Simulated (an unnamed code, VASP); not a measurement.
**BaF2 (Frankdicksonite): VASP beside the unnamed code**

Wanted: the spread between two codes on one cell, functional and k mesh. The cell is a member of a volume series, scaled by 1.015 from a relaxed one, so a pressure remains.

Method: plane waves, with VASP 6.6.1 beside it; single point at LDA, in the unnamed code.

### 1. Starting point

It takes space group Fm-3m (No. 225, cubic). The conventional cell has a = 6.120 Å, b = 6.120 Å, c = 6.120 Å, α = 90.00°, β = 90.00°, γ = 90.00°. Ba has 8 F at 2.65 Å nearest. Nearest to F lie 4 Ba at 2.65 Å. Farther neighbours and most contacts between anions are not listed.

Structure file:

```xyz
3
Lattice="0.0000 3.0601 3.0601 3.0601 0.0000 3.0601 3.0601 3.0601 0.0000" Properties=species:S:1:pos:R:3 pbc="T T T"
Ba    0.0000    0.0000    0.0000
F     4.5902    4.5902    4.5902
F     1.5301    1.5301    1.5301
```

### 2. VASP: single point, LDA, volume scaled by 1.015

With cell and atoms fixed, the geometry can't cause a difference; cores, projectors, grids and the points listed under the comparison can.

Lines of VASP's logs that name or quote its potential files are left out.

The input asks for a relaxation, which ended at its first step since no free force or stress exceeded the threshold; so it serves as a single point.

INCAR

```
SYSTEM = BaF2
PREC = Accurate
ENCUT = 560
EDIFF = 1E-06
NELM = 100
ISMEAR = 0
SIGMA = 0.03
LREAL = .FALSE.
ALGO = Normal
GGA = CA
NBANDS = 18
LORBIT = 11
LWAVE = .FALSE.
LCHARG = .FALSE.
KPAR = 4
IBRION = 2
NSW = 30
ISIF = 4
EDIFFG = -0.01
```

POSCAR

```
BaF2
1.0
    0.0000000000      3.0601075338      3.0601075338
    3.0601075338      0.0000000000      3.0601075338
    3.0601075338      3.0601075338      0.0000000000
Ba F
1 2
Direct
    0.0000000000      0.0000000000      0.0000000000
    0.7500000000      0.7500000000      0.7500000000
    0.2500000000      0.2500000000      0.2500000000
```

KPOINTS

```
Automatic mesh
0
Gamma
6 6 6
0 0 0
```

The projector-augmented-wave data sets are Ba_sv and F (LDA family, release 64).

Command:

```sh
$ mpirun -np 4 vasp_std
```

Numbers of over 12 decimals in the logs are rounded to 6 here.

The program printed:

```text
[banner, memory and clock lines left out]
running    4 mpi-ranks, on    1 nodes
 distrk:  each k-point on    1 cores,    4 groups
 distr:  one band on    1 cores,    1 groups

 POSCAR found type information on POSCAR BaF
 POSCAR found :  2 types and       3 ions
 LDA part: xc-table for (Slater(with rela. corr.)+CA(PZ))
 , standard interpolation
 POSCAR, INCAR and KPOINTS ok, starting setup
 FFT: planning ... GRIDC
 FFT: planning ... GRID_SOFT
 FFT: planning ... GRID
 WAVECAR not read
 entering main loop
       N       E                     dE             d eps       ncg     rms          rms(c)
DAV:   1     0.152072879506E+03    0.15207E+03   -0.13969E+04   576   0.135E+03
DAV:   2    -0.133077491761E+02   -0.16538E+03   -0.16136E+03   728   0.282E+02
DAV:   3    -0.202229922451E+02   -0.69152E+01   -0.68951E+01   722   0.592E+01
DAV:   4    -0.203411185117E+02   -0.11813E+00   -0.11807E+00   742   0.687E+00
DAV:   5    -0.203443679315E+02   -0.32494E-02   -0.32493E-02   726   0.825E-01    0.850E+00
DAV:   6    -0.187079901552E+02    0.16364E+01   -0.73882E+00   594   0.216E+01    0.463E+00
DAV:   7    -0.186560224294E+02    0.51968E-01   -0.30438E-01   622   0.424E+00    0.231E+00
DAV:   8    -0.186239282526E+02    0.32094E-01   -0.51636E-02   678   0.226E+00    0.301E-01
DAV:   9    -0.186249694901E+02   -0.10412E-02   -0.86673E-03   770   0.576E-01    0.122E-01
DAV:  10    -0.186258457418E+02   -0.87625E-03   -0.14692E-03   598   0.278E-01    0.467E-02
DAV:  11    -0.186258012432E+02    0.44499E-04   -0.23043E-04   670   0.113E-01    0.177E-02
DAV:  12    -0.186258080553E+02   -0.68121E-05   -0.29071E-05   622   0.377E-02    0.101E-02
DAV:  13    -0.186258051053E+02    0.29500E-05   -0.12800E-05   682   0.237E-02    0.224E-03
DAV:  14    -0.186258050971E+02    0.82009E-08   -0.34278E-07   358   0.486E-03
   1 F= -.18625805E+02 E0= -.18625805E+02  d E =-.186258E+02
 curvature:   0.00 expect dE= 0.000E+00 dE for cont linesearch  0.000E+00
 trial: gam= 0.00000 g(F)=  0.143E-49 g(S)=  0.499E-37 ort = 0.000E+00 (trialstep = 0.100E+01)
 search vector abs. value=  0.100E-09
 reached required accuracy - stopping structural energy minimisation
```

From OUTCAR (step 2):

```text
ion  position               nearest neighbor table
   1  0.000  0.000  0.000-   2 2.65   2 2.65   2 2.65   2 2.65   3 2.65   3 2.65   3 2.65   3 2.65

  LATTYP: Found a face centered cubic cell.
 ALAT       =     6.1202150676

 Subroutine GETGRP returns: Found 48 space group operations
 (whereof 48 operations were pure point group operations)

The static configuration has the point symmetry O_h .

 Found     16 irreducible k-points:

   k-points           NKPTS =     16   k-points in BZ     NKDIM =     16   number of bands    NBANDS=     18

   dimension x,y,z NGX =    36 NGY =   36 NGZ =   36
   dimension x,y,z NGXF=    72 NGYF=   72 NGZF=   72

   ENCUT  =  560.0 eV  41.16 Ry    6.42 a.u.   8.35  8.35  8.35*2*pi/ulx,y,z

   NELECT =      24.0000    total number of electrons

 k-points in reciprocal lattice and weights: Automatic mesh
   0.00000000  0.00000000  0.00000000       0.005
   0.16666667  0.00000000  0.00000000       0.037
   0.33333333  0.00000000  0.00000000       0.037
   0.50000000  0.00000000  0.00000000       0.019
   0.16666667  0.16666667  0.00000000       0.028
   0.33333333  0.16666667  0.00000000       0.111
   0.50000000  0.16666667  0.00000000       0.111
  -0.33333333  0.16666667  0.00000000       0.111
  -0.16666667  0.16666667  0.00000000       0.056
[...]
-0.33333333  0.33333333  0.16666667       0.111
  -0.33333333  0.50000000  0.16666667       0.056

 average (electrostatic) potential at core
       1 -36.0969       2 -77.4079       3 -77.4079

 E-fermi :  -2.1383

 k-point     1 :       0.0000    0.0000    0.0000
  band No.  band energies     occupation
    ...
      8      -3.9769      2.00000
      9      -3.9769      2.00000
     10      -2.4048      2.00000
     11      -2.4048      2.00000
     12      -2.4048      2.00000
     13       4.2508      0.00000
     14       6.9104      0.00000
     15       6.9104      0.00000
     16       9.3318      0.00000
     17       9.3318      0.00000
    ...

 k-point     2 :       0.1667    0.0000    0.0000
  band No.  band energies     occupation
    ...
      8      -3.8506      2.00000
      9      -3.6525      2.00000
     10      -2.6065      2.00000
     11      -2.4398      2.00000
     12      -2.4398      2.00000
     13       4.8746      0.00000
     14       6.8936      0.00000
     15       6.8936      0.00000
     16       8.9983      0.00000
     17       9.3573      0.00000
    ...

 k-point     3 :       0.3333    0.0000    0.0000
  band No.  band energies     occupation
    ...
      8      -3.6276      2.00000
      9      -3.0236      2.00000
     10      -2.8950      2.00000
     11      -2.4743      2.00000
     12      -2.4743      2.00000
     13       6.0234      0.00000
     14       6.8925      0.00000
     15       6.8925      0.00000
     16       8.2044      0.00000
     17       9.4537      0.00000
    ...

  Total       -0.3648990     -0.3648990     -0.3648990      0.0000000      0.0000000     -0.0000000
  in kB      -10.2010107    -10.2010107    -10.2010107      0.0000000      0.0000000     -0.0000000
  external PRESSURE =     -10.2010107 kB  Pullay stress =       0.0000000 kB

  energy-cutoff  :      560.00
  volume of cell :       57.31
      direct lattice vectors                 reciprocal lattice vectors
     0.000000000  3.060107534  3.060107534    -0.163392951  0.163392951  0.163392951
     3.060107534  0.000000000  3.060107534     0.163392951 -0.163392951  0.163392951
     3.060107534  3.060107534  0.000000000     0.163392951  0.163392951 -0.163392951

 POSITION                                       TOTAL-FORCE (eV/Angst)
 -----------------------------------------------------------------------------------
      0.00000      0.00000      0.00000        -0.000000      0.000000     -0.000000
      4.59016      4.59016      4.59016         0.000000      0.000000     -0.000000
      1.53005      1.53005      1.53005        -0.000000     -0.000000      0.000000
 -----------------------------------------------------------------------------------
    total drift:                                0.000000      0.000000      0.000000

  FREE ENERGIE OF THE ION-ELECTRON SYSTEM (eV)
  ---------------------------------------------------
  free  energy   TOTEN  =       -18.6258050971 eV

  energy  without entropy=      -18.6258050971  energy(sigma->0) =      -18.62580510

 reached required accuracy - stopping structural energy minimisation

 total charge
# of ion       s       p       d       tot
------------------------------------------
    1        1.998   5.637   0.259   7.894
    2        1.724   4.342   0.000   6.066
    3        1.724   4.342   0.000   6.066
--------------------------------------------------
tot          5.446  14.321   0.259  20.026

[... 3 further parts left out ...]
```

CONTCAR:

```
BaF2
   1.00000000000000
     0.0000000000000000    3.0601075338000001    3.0601075338000001
     3.0601075338000001    0.0000000000000000    3.0601075338000001
     3.0601075338000001    3.0601075338000001    0.0000000000000000
  Ba              F
     1     2
Direct
     0.0000000000000000    0.0000000000000000    0.0000000000000000
     0.7500000000000000    0.7500000000000000    0.7500000000000000
     0.2500000000000000    0.2500000000000000    0.2500000000000000
```

Harder data sets than Ba_sv exist (the GW ones), and pressures, volumes and forces can shift noticeably with them. The run keeps the 48 symmetry operations of its start, so it cannot find a distortion of lower symmetry.

### 3. The unnamed code: single point, LDA, volume scaled by 1.015

The unnamed code runs on its default PAW (the set named soft_2) files.

The same cell, functional (in two slightly different forms), mesh and smearing now go to the unnamed code, which takes its cutoff from its data sets.

input.yaml

```yaml
crystal:
  lattice:
    - [0.0, 3.06010753, 3.06010753]
    - [3.06010753, 0.0, 3.06010753]
    - [3.06010753, 3.06010753, 0.0]
  atoms:
    - { symbol: Ba, position: [0.0, 0.0, 0.0] }
    - { symbol: F, position: [0.75, 0.75, 0.75] }
    - { symbol: F, position: [0.25, 0.25, 0.25] }
hamiltonian:
  xc: lda
  pseudopotentials: { kind: paw }
kpoints:
  mp_grid: { grid: [6, 6, 6] }
scf:
  occupations: { method: gaussian, width: 0.03 }
  n_extra_bands: 4
output:
  forces: true
  stress: true
  eigenvalues: true
```

Command:

```sh
$ dft run input.yaml --threads 2 --pin off --max-ram 4608MiB --backend cpu --events-out ev --progress --plain --runs-dir out
```

The program printed:

```text
scf.n_extra_bands = 4 over 12 filled bands (N_el = 24.0): the run solves 16 bands
Engine: dft, x86_64-unknown-linux-gnu
Pseudopotentials: kind: paw
Pseudopotential: Ba, paw, valence charge 10, recommended cutoff 420 eV (normal), Ba.paw
Pseudopotential: F, paw, valence charge 7, recommended cutoff 420 eV (normal), F.paw
Functional definition: SPW92
  exchange = slater_x
  correlation = pw_c
Crystal: 3 atoms, lattice volume = 57.311 Å³
Basis set: ecut = 420 eV, 1139 PW (Γ)
Bands: 16, of which v1, the nominal top of the filled ones, is band 12 counted from 1 (11 counted from 0)
Symmetry: 48 space group operations
Space group: Fm-3m (ITA 225), of the structure as read, at distance tolerance 3.9e-5 Å
k-points: 16 of 216
Non-local potential: Ba, projectors of the file, l = 0: 3, l = 1: 2, l = 2: 2, l = 3: 2
Non-local potential: F, projectors of the file, l = 0: 2, l = 1: 2, l = 2: 1
PAW form: soft (Blöchl's): semilocal exchange-correlation on the pseudo side does not see the compensation charge
PAW frozen core: Ba, regenerated for the run's functional, and the local potential with it (the file was generated under x = pbe(κ = 0.804, μ = 0.219515), c = pbe(β = 0.066725))
PAW frozen core: F, regenerated for the run's functional, and the local potential with it (the file was generated under x = pbe(κ = 0.804, μ = 0.219515), c = pbe(β = 0.066725))
PAW one-centre angular grid: Ba, 194 points (default); XC on 64 Gauss nodes
PAW one-centre angular grid: F, 110 points (default); XC on 64 Gauss nodes
Initial density: superposition of atomic densities (neutral atoms: chi_scale 0, normalization atom), corrected by the library's trained network
Initial wavefunctions: pseudopotential atomic-orbital guess
Functional: x = slater, c = lda
SCF iter   1: F=—  HF=-7373.366028 eV  |F-HF|=—  |Δ(HF+E_count)|=         —  Δρ=1.65e-2  dr2=1.17e-1  ethr=1.77e-3  ⟨swp⟩=7.7  Hψ=1782  notcnv=0
preconditioner: auto → none  [insulator: Δε(μ)=6.370 eV  Ē_g=16.511 eV  σ=0.030 eV  W_gap=1.00  n_scr=14 (ndim 8)  ℏωp=24.0 eV  f_vac=0.129  D(μ)=0.00/eV (n_scr^D=0)  ε∞_Penn≈3.1]
SCF iter   2: F=—  HF=-7373.345530 eV  |F-HF|=—  |Δ(HF+E_count)|=   2.05e-2  Δρ=1.13e-2  dr2=4.06e-2  ethr=4.89e-4  ⟨swp⟩=2.9  Hψ=646  notcnv=0
SCF iter   3: F=—  HF=-7373.333520 eV  |F-HF|=—  |Δ(HF+E_count)|=   1.20e-2  Δρ=1.44e-3  dr2=5.46e-4  ethr=1.69e-4  ⟨swp⟩=2.4  Hψ=448  notcnv=0
SCF iter   4: F=—  HF=-7373.333353 eV  |F-HF|=—  |Δ(HF+E_count)|=   1.67e-4  Δρ=1.64e-4  dr2=6.09e-6  ethr=2.28e-6  ⟨swp⟩=2.1  Hψ=539  notcnv=0
SCF iter   5: F=—  HF=-7373.333350 eV  |F-HF|=—  |Δ(HF+E_count)|=   3.41e-6  Δρ=8.15e-6  dr2=2.19e-8  ethr=2.54e-8  ⟨swp⟩=2.1  Hψ=420  notcnv=0
SCF iter   6: F=-7373.333350 eV  HF=-7373.333350 eV  |F-HF|=2.38e-10  |Δ(HF+E_count)|=   1.03e-9  Δρ=2.67e-6  dr2=1.53e-9  ethr=9.13e-11  ⟨swp⟩=2.8  Hψ=1121  notcnv=0
SCF 1 converged in 6 iterations: F = -7373.333350 eV  dr2 = 1.53e-9
  greatest PAW one-centre occupation: 0.956 electrons in one spin orbital (limit 2), on the Ba atom at site 0 (counted from 0), in its partial waves of l = 0
SCF converged after 6 iterations
Free energy (F): -7373.333350 eV
Harris-Foulkes:  -7373.333350 eV  (|F-HF|=2.38e-10)
Internal energy: -7373.333350 eV  (E = F + TS)
E sigma→0 (E₀):  -7373.333350 eV
Fermi energy:    6.368742 eV
--- Per-component energies (eV) ---
  E_band       = -100.520893
  E_kinetic    = 580.819551
  E_local      = -1522.088992  (includes V_loc(G=0)·N_el)
  E_nonlocal   = 211.340044
  E_hartree    = 570.966993
  E_xc         = -324.719986
  E_vxc        = -340.147884  (∫ρ·V_xc dr)
  E_paw        = -5432.441008  (= ΣΔE_a)
  E_vpaw       = -172.382204  (= ΣTr[D̂ρ^β])
  E_aug_tail   = 0.004013  (compensation charges beyond the density's cutoff)
  E_ewald      = -1457.722984
  E_core_change = 0.509019  (= ΣΔE_core)
  E_smearing   = -0.000000  (= −TS)
  E_closure    = 0.000000  (closes the sum)
  Σ components = -7373.333350   (vs F -7373.333350, Δ=0.00e0)
--- Forces (eV/Å), atoms counted from 1 ---
  atom   1  Ba    -0.00000000     0.00000000    -0.00000000
  atom   2  F      0.00000000    -0.00000000    -0.00000000
  atom   3  F      0.00000000     0.00000000     0.00000000
  max |Σ_I F_I| component: 1.62e-17 eV/Å
--- Stress (GPa, compression-positive) ---
       -2.458607      -0.000000       0.000000
        0.000000      -2.458607       0.000000
        0.000000       0.000000      -2.458607
  P = ⅓ Tr σ = -2.4586 GPa (-24.586 kbar)
--- Band table (eV; the first three rows and the last of 16) ---
  k-point 0: bands = [... 8 lower, 1.4214, 2.9447, 2.9447, 2.9447, 9.6923, 12.3989, 12.3989, 14.7939]
  k-point 1: bands = [... 8 lower, 1.7366, 2.7540, 2.9156, 2.9156, 10.3133, 12.3661, 12.3661, 14.4280]
  k-point 2: bands = [... 8 lower, 2.3463, 2.4814, 2.8862, 2.8862, 11.4313, 12.3599, 12.3599, 13.4984]
  k-point 15: bands = [... 8 lower, 2.6772, 2.6907, 2.7372, 2.8191, 10.3946, 12.6600, 13.2571, 13.8451]
```

Elapsed: 0.67 s, on 2 threads of Intel Xeon Platinum 8488C (Sapphire Rapids), shared host; peak memory 0.33 GiB.

The run ends at a pressure of -2.46 GPa.

### 4. Differences

Known differences besides the potentials themselves: the two LDA forms differ slightly; the cutoff is 420 eV in the unnamed code and 560 eV in VASP; VASP's log shows a relativistic correction to its local exchange, the unnamed code's none. Total energies have different zeros and are not compared.

Both answers:

| quantity | unnamed code | VASP | difference |
| --- | --- | --- | --- |
| pressure (GPa) | -2.46 | -1.02 | -1.44 |
| pressure without the unnamed code's Pulay correction (GPa) | -3.04 | -1.02 | -2.02 |
| gap on the k mesh (eV) | 6.647 | 6.568 | +0.080 |

A gap on the mesh is an upper bound, since the band edges may lie between its points. The unnamed code's pressure holds a Pulay correction of 0.58 GPa; VASP's holds none.

### 5. Further runs

Further runs change the set-up of one program: the unnamed code's method, potentials or start, or VASP's data sets, cutoff or form of LDA. The table gives the unnamed code less VASP for each quantity, since a change that brings one quantity closer may part another.

| run | pressure (GPa) | gap on the k mesh (eV) | pressure without the unnamed code's Pulay correction (GPa) |
| --- | --- | --- | --- |
| as above | -1.4 | 0.080 | -2.0 |
| cores kept as stored | -1.4 | 0.080 | -1.9 |
| unnamed code's all-electron LAPW method | -1.4 | 0.072 |  |
| unnamed code's larger PAW set (cutoff 1300 eV) | -1.4 | 0.071 |  |
| norm-conserving potentials (cutoff 1143 eV) | -1.6 | 0.096 |  |

Wall times of the further runs, in the table's order: the unnamed code 0.89 s, the unnamed code 3.9 s, the unnamed code 2.5 s and the unnamed code 2.6 s, on 2 threads of Intel Xeon Platinum 8488C (Sapphire Rapids), shared host.

### 6. VASP: single point, LDA, volume scaled by 0.97

With cell and atoms fixed, the geometry can't cause a difference; cores, projectors, grids and the points listed under the comparison can. The cell compared in this pair holds 54.77 Å³, against 57.31 Å³ for the pair before.

The input asks for a relaxation, which ended at its first step since no free force or stress exceeded the threshold; so it serves as a single point.

Changes to INCAR since step 2:

```diff
@@ -3,3 +3,3 @@
 ENCUT = 560
-EDIFF = 1E-06
+EDIFF = 1E-07
 NELM = 100
@@ -16,4 +16,4 @@
 IBRION = 2
-NSW = 30
+NSW = 50
 ISIF = 4
-EDIFFG = -0.01
+EDIFFG = -0.002
```

POSCAR

```
BaF2
1.0
    0.0000000000      3.0141989816      3.0141989816
    3.0141989816      0.0000000000      3.0141989816
    3.0141989816      3.0141989816      0.0000000000
Ba F
1 2
Direct
    0.0000000000      0.0000000000      0.0000000000
    0.7500000000      0.7500000000      0.7500000000
    0.2500000000      0.2500000000      0.2500000000
```

KPOINTS is that of step 2.

Command:

```sh
$ mpirun -np 4 vasp_std
```

The program printed:

```text
[... set-up lines as in an earlier step ...]
 entering main loop
       N       E                     dE             d eps       ncg     rms          rms(c)
DAV:   1     0.148771937064E+03    0.14877E+03   -0.13862E+04   576   0.134E+03
DAV:   2    -0.130389097334E+02   -0.16181E+03   -0.15774E+03   722   0.277E+02
DAV:   3    -0.201739832545E+02   -0.71351E+01   -0.71130E+01   728   0.596E+01
DAV:   4    -0.203139485145E+02   -0.13997E+00   -0.13986E+00   708   0.789E+00
[...]
DAV:  12    -0.186131612521E+02    0.22267E-05   -0.74709E-05   678   0.609E-02    0.943E-03
DAV:  13    -0.186131597862E+02    0.14659E-05   -0.74327E-06   650   0.204E-02    0.850E-04
DAV:  14    -0.186131597984E+02   -0.12194E-07   -0.17493E-07   610   0.354E-03
   1 F= -.18613160E+02 E0= -.18613160E+02  d E =-.186132E+02
[...]
reached required accuracy - stopping structural energy minimisation
```

Parts of OUTCAR (step 6):

```text
  Total        0.8007263      0.8007263      0.8007263      0.0000000      0.0000000      0.0000000
  in kB       23.4233446     23.4233446     23.4233446      0.0000000      0.0000000      0.0000000
  external PRESSURE =      23.4233446 kB  Pullay stress =       0.0000000 kB

 POSITION                                       TOTAL-FORCE (eV/Angst)
 -----------------------------------------------------------------------------------
      0.00000      0.00000      0.00000         0.000000     -0.000000     -0.000000
      4.52130      4.52130      4.52130        -0.000000     -0.000000     -0.000000
      1.50710      1.50710      1.50710        -0.000000      0.000000      0.000000
 -----------------------------------------------------------------------------------
    total drift:                                0.000000      0.000000      0.000000

  FREE ENERGIE OF THE ION-ELECTRON SYSTEM (eV)
  ---------------------------------------------------
  free  energy   TOTEN  =       -18.6131597984 eV

  energy  without entropy=      -18.6131597984  energy(sigma->0) =      -18.61315980

[... 2 parts as in an earlier step ...]

[... 2 further parts left out ...]
[key lines of the parts left out:]
E-fermi :  -1.8975
```

[end of part 1 of 2]

[Lines on the potential files, build, host, timing and source positions are cut from VASP's logs without a mark.]

[Logs are printed without paths, hosts, clocks, repeated set-up lines and the standing remarks that a program may print on its own settings, such as how far it seeks lower states.]

[Hosts, paths, dates, database ids (printed as entryN), source tags and the programs' standing remarks are cut or masked in the printed files.]
